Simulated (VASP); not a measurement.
# LuTl3 (Pm-3m) in VASP: further runs

The runs below take LuTl3 through single point, with PBEsol.

All numbers are computed with VASP 6.6.1; they aren't measurements. Logs are shortened: lines on timing, memory, paths and dates and some standing lists are left out, and cuts for length are marked.

## Step 1: Starting point

The structure is cubic, space group Pm-3m (No. 221). Conventional cell: a = 4.559 Å, b = 4.559 Å, c = 4.559 Å, α = 90.00°, β = 90.00°, γ = 90.00°. Lu (site symmetry m-3m) is surrounded by 12 Tl at 3.22 Å. Tl (site symmetry 4/mmm) has 4 Lu at 3.22 Å and 8 Tl at 3.22 Å as nearest neighbours.

## Step 2: Single point, PBEsol

The input, INCAR:

```
  PREC = Accurate
  ENCUT = 520
  EDIFF = 1E-6
  ISMEAR = -1
  SIGMA = 0.1
  LREAL = F
  LASPH = T
  NELM = 60
  ALGO = Normal
  ISIF = 2
  LWAVE = F
  LCHARG = F
  GGA = PS
  NBANDS = 40
```

The input, KPOINTS:

```
Automatic mesh
0
Gamma
  5 5 5
```

The input, POSCAR:

```
LuTl3
1.0
    4.5593746412      0.0000000000      0.0000000000
    0.0000000000      4.5593746412      0.0000000000
    0.0000000000      0.0000000000      4.5593746412
Lu Tl
1 3
Direct
    0.0000000000      0.0000000000      0.0000000000
    0.0000000000      0.5000000000      0.5000000000
    0.5000000000      0.0000000000      0.5000000000
    0.5000000000      0.5000000000      0.0000000000
```

Potentials or basis: VASP PAW PBE potentials, release 64 (Lu, Tl_d).

The run is started by

```bash
cat potpaw_PBE.64/Lu/POTCAR potpaw_PBE.64/Tl_d/POTCAR > POTCAR
mpirun -np 1 vasp_std > vasp.out
```

OUTCAR:

```text
PREC = Accurate
   ENCUT = 520
   EDIFF = 1E-6
   ISMEAR = -1
   LREAL = F
   LASPH = T
   NELM = 60
   ISIF = 2
   GGA = PS

 ion  position               nearest neighbor table
   1  0.000  0.000  0.000-   2 3.22   3 3.22   4 3.22   2 3.22   3 3.22   2 3.22   4 3.22   2 3.22
                             3 3.22   4 3.22   3 3.22   4 3.22
   2  0.000  0.500  0.500-   1 3.22   3 3.22   4 3.22   1 3.22   4 3.22   1 3.22   3 3.22   1 3.22
                             3 3.22   4 3.22   4 3.22   3 3.22
   3  0.500  0.000  0.500-   1 3.22   2 3.22   4 3.22   1 3.22   4 3.22   2 3.22   4 3.22   4 3.22
                             1 3.22   2 3.22   1 3.22   2 3.22
   4  0.500  0.500  0.000-   1 3.22   2 3.22   3 3.22   2 3.22   3 3.22   1 3.22   3 3.22   3 3.22
                             1 3.22   2 3.22   2 3.22   1 3.22

  LATTYP: Found a simple cubic cell.
 ALAT       =     4.5593746412

  Lattice vectors:

 A1 = (   4.5593746412,   0.0000000000,   0.0000000000)
 A2 = (   0.0000000000,   4.5593746412,   0.0000000000)
 A3 = (   0.0000000000,   0.0000000000,   4.5593746412)

Analysis of symmetry for initial positions (statically):
=====================================================================
 Subroutine PRICEL returns:
 Original cell was already a primitive cell.

 Routine SETGRP: Setting up the symmetry group for a
 simple cubic supercell.

 Subroutine GETGRP returns: Found 48 space group operations
 (whereof 48 operations were pure point group operations)
 out of a pool of 48 trial point group operations.

The static configuration has the point symmetry O_h .

Analysis of symmetry for dynamics (positions and initial velocities):
=====================================================================
 Subroutine PRICEL returns:
 Original cell was already a primitive cell.

 Routine SETGRP: Setting up the symmetry group for a
 simple cubic supercell.

 Subroutine GETGRP returns: Found 48 space group operations
 (whereof 48 operations were pure point group operations)
 out of a pool of 48 trial point group operations.

The dynamic configuration has the point symmetry O_h .

 Subroutine INISYM returns: Found 48 space group operations
 (whereof 48 operations are pure point group operations),
 and found     1 'primitive' translations

----------------------------------------------------------------------------------------

                                     Primitive cell

  volume of cell :      94.7798

  direct lattice vectors                    reciprocal lattice vectors
     4.559374641  0.000000000  0.000000000     0.219328324  0.000000000  0.000000000
     0.000000000  4.559374641  0.000000000     0.000000000  0.219328324  0.000000000
     0.000000000  0.000000000  4.559374641     0.000000000  0.000000000  0.219328324

  length of vectors
     4.559374641  4.559374641  4.559374641     0.219328324  0.219328324  0.219328324

  position of ions in fractional coordinates (direct lattice)
     0.000000000  0.000000000  0.000000000
     0.000000000  0.500000000  0.500000000
     0.500000000  0.000000000  0.500000000
     0.500000000  0.500000000  0.000000000

  ion indices of the primitive-cell ions
   primitive index   ion index
                 1           1
                 2           2
                 3           3
                 4           4

----------------------------------------------------------------------------------------

 KPOINTS: Automatic mesh

Automatic generation of k-mesh.
 Grid dimensions read from file:
 generate k-points for:    5    5    5

 Generating k-lattice:

  Cartesian coordinates                     Fractional coordinates (reciprocal lattice)
     0.043865665  0.000000000  0.000000000     0.200000000  0.000000000  0.000000000
     0.000000000  0.043865665  0.000000000     0.000000000  0.200000000  0.000000000
     0.000000000  0.000000000  0.043865665     0.000000000  0.000000000  0.200000000

  Length of vectors
     0.043865665  0.043865665  0.043865665

  Shift w.r.t. Gamma in fractional coordinates (k-lattice)
     0.000000000  0.000000000  0.000000000

 Subroutine IBZKPT returns following result:
 ===========================================

 Found     10 irreducible k-points:

 Following reciprocal coordinates:
            Coordinates               Weight
  0.000000  0.000000  0.000000      1.000000
  0.200000  0.000000  0.000000      6.000000
  0.400000  0.000000  0.000000      6.000000
  0.200000  0.200000  0.000000     12.000000
  0.400000  0.200000  0.000000     24.000000
  0.400000  0.400000  0.000000     12.000000
  0.200000  0.200000  0.200000      8.000000
  0.400000  0.200000  0.200000     24.000000
  0.400000  0.400000  0.200000     24.000000
  0.400000  0.400000  0.400000      8.000000
   k-points           NKPTS =     10   k-points in BZ     NKDIM =     10   number of bands    NBANDS=     40
   number of dos      NEDOS =    301   number of ions     NIONS =      4
   total plane-waves  NPLWV =  46656
   dimension x,y,z NGX =    36 NGY =   36 NGZ =   36
   dimension x,y,z NGXF=    72 NGYF=   72 NGZF=   72
   ions per type =               1   3
   NGX,Y,Z   is equivalent  to a cutoff of  13.13, 13.13, 13.13 a.u.
   NGXF,Y,Z  is equivalent  to a cutoff of  26.25, 26.25, 26.25 a.u.
 SYSTEM =  unknown system
   PREC   = accura    normal or accurate (medium, high low for compatibility)
   ISTART =      0    job   : 0-new  1-cont  2-samecut
   ICHARG =      2    charge: 1-file 2-atom 10-const
   ISPIN  =      1    spin polarized calculation?
   LNONCOLLINEAR =      F non collinear calculations
   LSORBIT =      F    spin-orbit coupling
   LASPH  =      T    aspherical Exc in radial PAW
   ENCUT  =  520.0 eV  38.22 Ry    6.18 a.u.   8.48  8.48  8.48*2*pi/ulx,y,z
   NELM   =     60;   NELMIN=  2; NELMDL= -5     # of ELM steps
   EDIFF  = 0.1E-05   stopping-criterion for ELM
   LREAL  =      F    real-space projection
   EDIFFG = 0.1E-04   stopping-criterion for IOM
   NSW    =      0    number of steps for IOM
   IBRION =     -1    ionic relax: 0-MD 1-quasi-New 2-CG
   NFREE  =      0    steps in history (QN), initial steepest desc. (CG)
   ISIF   =      2    stress and relaxation
   ISYM   =      2    0-nonsym 1-usesym 2-fastsym
   POTIM  = 0.5000    time-step for ionic-motion
   TEBEG  =    0.0;   TEEND  =   0.0 temperature during run
   PSTRESS=    0.0 pullay stress
   NELECT =      64.0000    total number of electrons
   NUPDOWN=      -1.0000    fix difference up-down
   EMIN   =  10.00;   EMAX   =-10.00  energy-range for DOS
   EFERMI =   0.00;   METHOD = LEGACY
   ISMEAR =    -1;   SIGMA  =   0.10  broadening in eV -4-tet -1-fermi 0-gaus
   EFERMI_NEDOS =   21; number of points for ismear=-14 and -15
   IALGO  =     38    algorithm
   IMIX   =      4    mixing-type and parameters
     AMIX     =   0.40;   BMIX     =  1.00
     AMIX_MAG =   1.60;   BMIX_MAG =  1.00
  volume/ion in A,a.u.               =      23.69       159.90
  Fermi-wavevector in a.u.,A,eV,Ry     =   1.436248  2.714116 28.066225  2.062809
  Thomas-Fermi vector in A             =   2.555458
   LORBIT       =      0    0 simple, 1 ext, 2 COOP (PROOUT), +10 PAW based schemes
   GGA     = PS    functional components
   LHFCALC =     F    Hartree Fock is set to
   AEXX    =    0.0000 exact exchange contribution
   IVDW    =     0    specifies the selected vdW correction
   LEPSILON=     F    determine dielectric tensor
   LRPA    =     F    only Hartree local field effects (RPA)
 non-spin polarized calculation
  energy-cutoff  :      520.00
  volume of cell :       94.78
 maximum number of plane-waves:      2569
 NGX is ok and might be reduce to    36
   NGX = 17   NGY = 17   NGZ = 17

 number of electron      64.0000023 magnetization

 Free energy of the ion-electron system (eV)
  ---------------------------------------------------
  ext. energy  EPLUGINS =         0.00000000
  ---------------------------------------------------
  free energy    TOTEN  =       -13.63867620 eV

  energy without entropy =      -13.56187081  energy(sigma->0) =      -13.60027351

 E-fermi :   7.1746     XC(G=0): -11.4790

 val. band max:        7.1327314605   @ k =   0.4000   0.4000   0.2000
 cond. band min:       7.1870944909   @ k =   0.2000   0.2000   0.0000
 fundamental gap:      0.0543630305
 Fermi energy:         7.1746224353

 k-point     1 :       0.0000    0.0000    0.0000
  band No.  band energies     occupation
      1     -49.4738      2.00000
      2     -20.1435      2.00000
      3     -20.1435      2.00000
      4     -20.1435      2.00000
      5      -5.0111      2.00000
      6      -4.9372      2.00000
[... 32 lines left out ...]
     39      11.6196      0.00000
     40      11.6196      0.00000

 k-point     2 :       0.2000    0.0000    0.0000
  band No.  band energies     occupation
      1     -49.4737      2.00000
      2     -20.1506      2.00000
      3     -20.1439      2.00000
      4     -20.1439      2.00000
      5      -4.9182      2.00000
      6      -4.9090      2.00000
[... 32 lines left out ...]
     39      12.5014      0.00000
     40      12.5015      0.00000

 k-point     3 :       0.4000    0.0000    0.0000
  band No.  band energies     occupation
      1     -49.4737      2.00000
      2     -20.1620      2.00000
      3     -20.1445      2.00000
      4     -20.1445      2.00000
      5      -4.8568      2.00000
      6      -4.7203      2.00000
[... 32 lines left out ...]
     39      11.8970      0.00000
     40      11.8970      0.00000

 k-point     4 :       0.2000    0.2000    0.0000
  band No.  band energies     occupation
      1     -49.4737      2.00000
      2     -20.1515      2.00000
      3     -20.1492      2.00000
      4     -20.1442      2.00000
      5      -4.8660      2.00000
      6      -4.8453      2.00000
[... 32 lines left out ...]
     39      12.0438      0.00000
     40      12.9985      0.00000
[... 170 lines left out ...]
     39      12.6643      0.00000
     40      12.9222      0.00000

 k-point     9 :       0.4000    0.4000    0.2000
  band No.  band energies     occupation
      1     -49.4735      2.00000
      2     -20.1581      2.00000
      3     -20.1571      2.00000
      4     -20.1491      2.00000
      5      -4.7519      2.00000
      6      -4.6364      2.00000
[... 32 lines left out ...]
     39      12.0837      0.00000
     40      13.1386      0.00000

 k-point    10 :       0.4000    0.4000    0.4000
  band No.  band energies     occupation
      1     -49.4734      2.00000
      2     -20.1563      2.00000
      3     -20.1550      2.00000
      4     -20.1550      2.00000
      5      -4.8100      2.00000
      6      -4.7574      2.00000
[... 32 lines left out ...]
     39      11.8519      0.00000
     40      15.5814      0.00000

------------------------ aborting loop because EDIFF is reached ----------------------------------------

  FORCE on cell =-STRESS in cart. coord.  units (eV):
  Direction    XX          YY          ZZ          XY          YZ          ZX
  --------------------------------------------------------------------------------------
  -------------------------------------------------------------------------------------
  Total        2.3155046      2.3155046      2.3155046      0.0000000     -0.0000000     -0.0000000
  in kB       39.1417632     39.1417632     39.1417632      0.0000000     -0.0000000     -0.0000000
  external PRESSURE =      39.1417632 kB  Pullay stress =       0.0000000 kB

 VOLUME and BASIS-vectors are now :
 -----------------------------------------------------------------------------
  energy-cutoff  :      520.00
  volume of cell :       94.78
      direct lattice vectors                 reciprocal lattice vectors
     4.559374641  0.000000000  0.000000000     0.219328324  0.000000000  0.000000000
     0.000000000  4.559374641  0.000000000     0.000000000  0.219328324  0.000000000
     0.000000000  0.000000000  4.559374641     0.000000000  0.000000000  0.219328324

 POSITION                                       TOTAL-FORCE (eV/Angst)
 -----------------------------------------------------------------------------------
      0.00000      0.00000      0.00000         0.000000      0.000000      0.000000
      0.00000      2.27969      2.27969         0.000000      0.000000      0.000000
      2.27969      0.00000      2.27969         0.000000      0.000000      0.000000
      2.27969      2.27969      0.00000         0.000000      0.000000      0.000000
 -----------------------------------------------------------------------------------
    total drift:                                0.000000      0.000000      0.000000

  FREE ENERGIE OF THE ION-ELECTRON SYSTEM (eV)
  ---------------------------------------------------
  free  energy   TOTEN  =       -13.6386762038 eV

  energy  without entropy=      -13.5618708112  energy(sigma->0) =      -13.60027351
```

It used 29 s of CPU time on 1 thread of Intel Xeon 6975P-C (shared host), which was overloaded at the time.

What came out:

```yaml
Free_energy: -13.6387 eV
Pressure: 3.9 GPa
Band_gap_on_the_k_mesh: none (metal or under the smearing width)
```

Levels at points of the mesh, in eV from the Fermi level:
```tsv
k point	band 30	band 31	band 32	band 33	band 34	band 35
(0.00, 0.00, 0.00)	-1.56	-1.56	-1.56	2.75	2.75	2.75
```

Caveat: the PAW data sets were made with another functional, which shifts forces and pressure a little.

## Step 3: Single point, PBEsol

This run uses another cell than the first one, of 24.44 Å³/atom, 1.032 times its volume.

The input, INCAR:

```
SYSTEM = LuTl3
ALGO = Normal ; EDIFF = 1E-6
ENCUT = 520 ; GGA = PS
ISIF = 2 ; ISMEAR = -1
LASPH = .True. ; LCHARG = .False.
LREAL = .False. ; LWAVE = .False.
NBANDS = 40 ; NELM = 100
PREC = Accurate ; SIGMA = 0.1
```

The input, KPOINTS:

```
k-points
0
Gamma
  5 5 5
  0 0 0
```

The input, POSCAR:

```
LuTl3
1.0
    4.6068715453      0.0000000000      0.0000000000
    0.0000000000      4.6068715453      0.0000000000
    0.0000000000      0.0000000000      4.6068715453
Lu Tl
1 3
Direct
    0.0000000000      0.0000000000      0.0000000000
    0.0000000000      0.5000000000      0.5000000000
    0.5000000000      0.0000000000      0.5000000000
    0.5000000000      0.5000000000      0.0000000000
```

Potentials or basis: VASP PAW PBE potentials, release 64 (Lu, Tl_d).

The run is started by

```bash
cat potpaw_PBE.64/Lu/POTCAR potpaw_PBE.64/Tl_d/POTCAR > POTCAR
mpirun -np 1 vasp_std > vasp.out
```

It took 46 s on 1 thread of Intel Xeon 6975P-C, shared host; peak memory 0.22 GiB.

The run converged. Its results:

```
Free energy            : -13.6925 eV
Pressure               : 1.7 GPa
Band gap on the k mesh : none (metal or under the smearing width)
```

Levels at points of the mesh, in eV from the Fermi level:
```csv
k point,band 30,band 31,band 32,band 33,band 34,band 35
"(0.00, 0.00, 0.00)",-1.50,-1.50,-1.50,2.66,2.66,2.66
```

Caveat: the PAW data sets were made with another functional, which shifts forces and pressure a little. The run has no spin-orbit coupling, so splittings on Lu, Tl are missing.
